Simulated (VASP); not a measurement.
# NbRu3 (Pm-3m) in VASP: single point with PBEsol

Aim: the single point of NbRu3 with PBEsol.

Everything below comes from runs of VASP 6.6.1. Logs are shortened: lines on timing, memory, paths and dates and some standing lists are left out, and cuts for length are marked.

### 1 The cell of the first run

It takes space group Pm-3m (No. 221, cubic). The conventional cell has a = 3.880 Å, b = 3.880 Å, c = 3.880 Å, α = 90.00°, β = 90.00°, γ = 90.00°. Nb (site symmetry m-3m) has 12 Ru at 2.74 Å within 3.6 Å. Within 3.6 Å of Ru (site symmetry 4/mmm) lie 4 Nb at 2.74 Å and 8 Ru at 2.74 Å.

### 2 Single point, PBEsol

Input file INCAR:

```
SYSTEM = NbRu3
ALGO     = Normal         ! electronic algorithm
EDIFF    = 1E-7           ! SCF threshold, eV
ENCUT    = 520            ! plane-wave cutoff, eV
GGA      = PS             ! functional
ISIF     = 2              ! what is computed and relaxed
ISMEAR   = 0              ! smearing method
LASPH    = .True.         ! aspherical terms in the spheres
LCHARG   = .False.        ! write CHGCAR
LREAL    = .False.        ! projectors in reciprocal space
LWAVE    = .False.        ! write WAVECAR
NBANDS   = 36             ! bands
NELM     = 60             ! most SCF steps
PREC     = Accurate       ! precision mode
SIGMA    = 0.05           ! smearing width, eV
```

Input file KPOINTS:

```
k-points
0
Gamma
  5 5 5
  0 0 0
```

Input file POSCAR:

```
NbRu3
1.0
    3.8800000000      0.0000000000      0.0000000000
    0.0000000000      3.8800000000      0.0000000000
    0.0000000000      0.0000000000      3.8800000000
Nb Ru
1 3
Direct
    0.0000000000      0.0000000000      0.0000000000
    0.0000000000      0.5000000000      0.5000000000
    0.5000000000      0.0000000000      0.5000000000
    0.5000000000      0.5000000000      0.0000000000
```

Potentials or basis: VASP PAW PBE potentials, release 64 (Nb_sv, Ru_pv).

The run is started by

```console
$ cat potpaw_PBE.64/Nb_sv/POTCAR potpaw_PBE.64/Ru_pv/POTCAR > POTCAR
$ mpirun -np 1 vasp_std > vasp.out
```

OUTCAR:

```text
SYSTEM = NbRu3
   EDIFF = 1E-7
   ENCUT = 520
   GGA = PS
   ISIF = 2
   ISMEAR = 0
   LASPH = .True.
   LREAL = .False.
   NELM = 60
   PREC = Accurate

 ion  position               nearest neighbor table
   1  0.000  0.000  0.000-   2 2.74   3 2.74   4 2.74   2 2.74   3 2.74   2 2.74   4 2.74   2 2.74
                             3 2.74   4 2.74   3 2.74   4 2.74
   2  0.000  0.500  0.500-   1 2.74   3 2.74   4 2.74   1 2.74   4 2.74   1 2.74   3 2.74   1 2.74
                             3 2.74   4 2.74   4 2.74   3 2.74
   3  0.500  0.000  0.500-   1 2.74   2 2.74   4 2.74   1 2.74   4 2.74   2 2.74   4 2.74   4 2.74
                             1 2.74   2 2.74   1 2.74   2 2.74
   4  0.500  0.500  0.000-   1 2.74   2 2.74   3 2.74   2 2.74   3 2.74   1 2.74   3 2.74   3 2.74
                             1 2.74   2 2.74   2 2.74   1 2.74

  LATTYP: Found a simple cubic cell.
 ALAT       =     3.8800000000

  Lattice vectors:

 A1 = (   3.8800000000,   0.0000000000,   0.0000000000)
 A2 = (   0.0000000000,   3.8800000000,   0.0000000000)
 A3 = (   0.0000000000,   0.0000000000,   3.8800000000)

Analysis of symmetry for initial positions (statically):
=====================================================================
 Subroutine PRICEL returns:
 Original cell was already a primitive cell.

 Routine SETGRP: Setting up the symmetry group for a
 simple cubic supercell.

 Subroutine GETGRP returns: Found 48 space group operations
 (whereof 48 operations were pure point group operations)
 out of a pool of 48 trial point group operations.

The static configuration has the point symmetry O_h .

Analysis of symmetry for dynamics (positions and initial velocities):
=====================================================================
 Subroutine PRICEL returns:
 Original cell was already a primitive cell.

 Routine SETGRP: Setting up the symmetry group for a
 simple cubic supercell.

 Subroutine GETGRP returns: Found 48 space group operations
 (whereof 48 operations were pure point group operations)
 out of a pool of 48 trial point group operations.

The dynamic configuration has the point symmetry O_h .

 Subroutine INISYM returns: Found 48 space group operations
 (whereof 48 operations are pure point group operations),
 and found     1 'primitive' translations

----------------------------------------------------------------------------------------

                                     Primitive cell

[... 78 lines left out ...]
   NELM   =     60;   NELMIN=  2; NELMDL= -5     # of ELM steps
   EDIFF  = 0.1E-06   stopping-criterion for ELM
   LREAL  =      F    real-space projection
   EDIFFG = 0.1E-05   stopping-criterion for IOM
   NSW    =      0    number of steps for IOM
   IBRION =     -1    ionic relax: 0-MD 1-quasi-New 2-CG
   NFREE  =      0    steps in history (QN), initial steepest desc. (CG)
   ISIF   =      2    stress and relaxation
   ISYM   =      2    0-nonsym 1-usesym 2-fastsym
   POTIM  = 0.5000    time-step for ionic-motion
   TEBEG  =    0.0;   TEEND  =   0.0 temperature during run
   PSTRESS=    0.0 pullay stress
   NELECT =      55.0000    total number of electrons
   NUPDOWN=      -1.0000    fix difference up-down
   EMIN   =  10.00;   EMAX   =-10.00  energy-range for DOS
   EFERMI =   0.00;   METHOD = LEGACY
   ISMEAR =     0;   SIGMA  =   0.05  broadening in eV -4-tet -1-fermi 0-gaus
   EFERMI_NEDOS =   21; number of points for ismear=-14 and -15
   IALGO  =     38    algorithm
   IMIX   =      4    mixing-type and parameters
     AMIX     =   0.40;   BMIX     =  1.00
     AMIX_MAG =   1.60;   BMIX_MAG =  1.00
  volume/ion in A,a.u.               =      14.60        98.54
  Fermi-wavevector in a.u.,A,eV,Ry     =   1.604590  3.032235 35.031031  2.574708
  Thomas-Fermi vector in A             =   2.701070
   LORBIT       =      0    0 simple, 1 ext, 2 COOP (PROOUT), +10 PAW based schemes
   GGA     = PS    functional components
   LHFCALC =     F    Hartree Fock is set to
   AEXX    =    0.0000 exact exchange contribution
   IVDW    =     0    specifies the selected vdW correction
   LEPSILON=     F    determine dielectric tensor
   LRPA    =     F    only Hartree local field effects (RPA)
 non-spin polarized calculation
 Gauss-broadening in eV      SIGMA  =   0.05
  energy-cutoff  :      520.00
  volume of cell :       58.41
 maximum number of plane-waves:      1594
 NGX is ok and might be reduce to    30
   NGX = 15   NGY = 15   NGZ = 15

 number of electron      55.0000008 magnetization

 Free energy of the ion-electron system (eV)
  ---------------------------------------------------
  ext. energy  EPLUGINS =         0.00000000
  ---------------------------------------------------
  free energy    TOTEN  =       -41.88962087 eV

  energy without entropy =      -41.88306990  energy(sigma->0) =      -41.88634538

 E-fermi :  12.0868     XC(G=0): -13.8160

 val. band max:       11.9972264212   @ k =   0.4000   0.0000   0.0000
 cond. band min:      12.0887324357   @ k =   0.2000   0.0000   0.0000
 fundamental gap:      0.0915060145
 Fermi energy:        12.0867799774

 k-point     1 :       0.0000    0.0000    0.0000
  band No.  band energies     occupation
      1     -42.6266      2.00000
      2     -30.6222      2.00000
      3     -30.6222      2.00000
      4     -30.6222      2.00000
      5     -30.2549      2.00000
      6     -30.2549      2.00000
[... 379 lines left out ...]
     35      16.5754      0.00000
     36      16.5885      0.00000

------------------------ aborting loop because EDIFF is reached ----------------------------------------

  FORCE on cell =-STRESS in cart. coord.  units (eV):
  Direction    XX          YY          ZZ          XY          YZ          ZX
  --------------------------------------------------------------------------------------
  -------------------------------------------------------------------------------------
  Total       -2.2532725     -2.2532725     -2.2532725      0.0000000      0.0000000      0.0000000
  in kB      -61.8057854    -61.8057854    -61.8057854      0.0000000      0.0000000      0.0000000
  external PRESSURE =     -61.8057854 kB  Pullay stress =       0.0000000 kB

 VOLUME and BASIS-vectors are now :
 -----------------------------------------------------------------------------
  energy-cutoff  :      520.00
  volume of cell :       58.41
      direct lattice vectors                 reciprocal lattice vectors
     3.880000000  0.000000000  0.000000000     0.257731959  0.000000000  0.000000000
     0.000000000  3.880000000  0.000000000     0.000000000  0.257731959  0.000000000
     0.000000000  0.000000000  3.880000000     0.000000000  0.000000000  0.257731959

 POSITION                                       TOTAL-FORCE (eV/Angst)
 -----------------------------------------------------------------------------------
      0.00000      0.00000      0.00000         0.000000      0.000000      0.000000
      0.00000      1.94000      1.94000         0.000000      0.000000      0.000000
      1.94000      0.00000      1.94000         0.000000      0.000000      0.000000
      1.94000      1.94000      0.00000         0.000000      0.000000      0.000000
 -----------------------------------------------------------------------------------
    total drift:                                0.000000      0.000000     -0.000000

  FREE ENERGIE OF THE ION-ELECTRON SYSTEM (eV)
  ---------------------------------------------------
  free  energy   TOTEN  =       -41.8896208707 eV

  energy  without entropy=      -41.8830698977  energy(sigma->0) =      -41.88634538
```

stdout:

```text
POSCAR found type information on POSCAR NbRu
 POSCAR found :  2 types and       4 ions
 scaLAPACK will be used
 -----------------------------------------------------------------------------
|                                                                             |
|                                                                             |
|     You enforced a specific xc type in the INCAR file but a different       |
|     I HOPE YOU KNOW WHAT YOU ARE DOING!                                     |
|                                                                             |
 -----------------------------------------------------------------------------

 LDA part: xc-table for (Slater+PW92), standard interpolation
 POSCAR, INCAR and KPOINTS ok, starting setup
 FFT: planning ... GRIDC
 FFT: planning ... GRID_SOFT
 FFT: planning ... GRID
 WAVECAR not read
 entering main loop
```

Run time: 59 s. Hardware: 1 thread of AMD EPYC 7R13, shared host; peak memory 0.14 GiB.

What came out:

```yaml
Free_energy: -41.8896 eV
Pressure: -6.2 GPa
Band_gap_on_the_k_mesh: zero (an odd number of electrons rules out a gap without spin polarisation)
```

Caveat: the PAW data sets were made with another functional, which shifts forces and pressure a little.
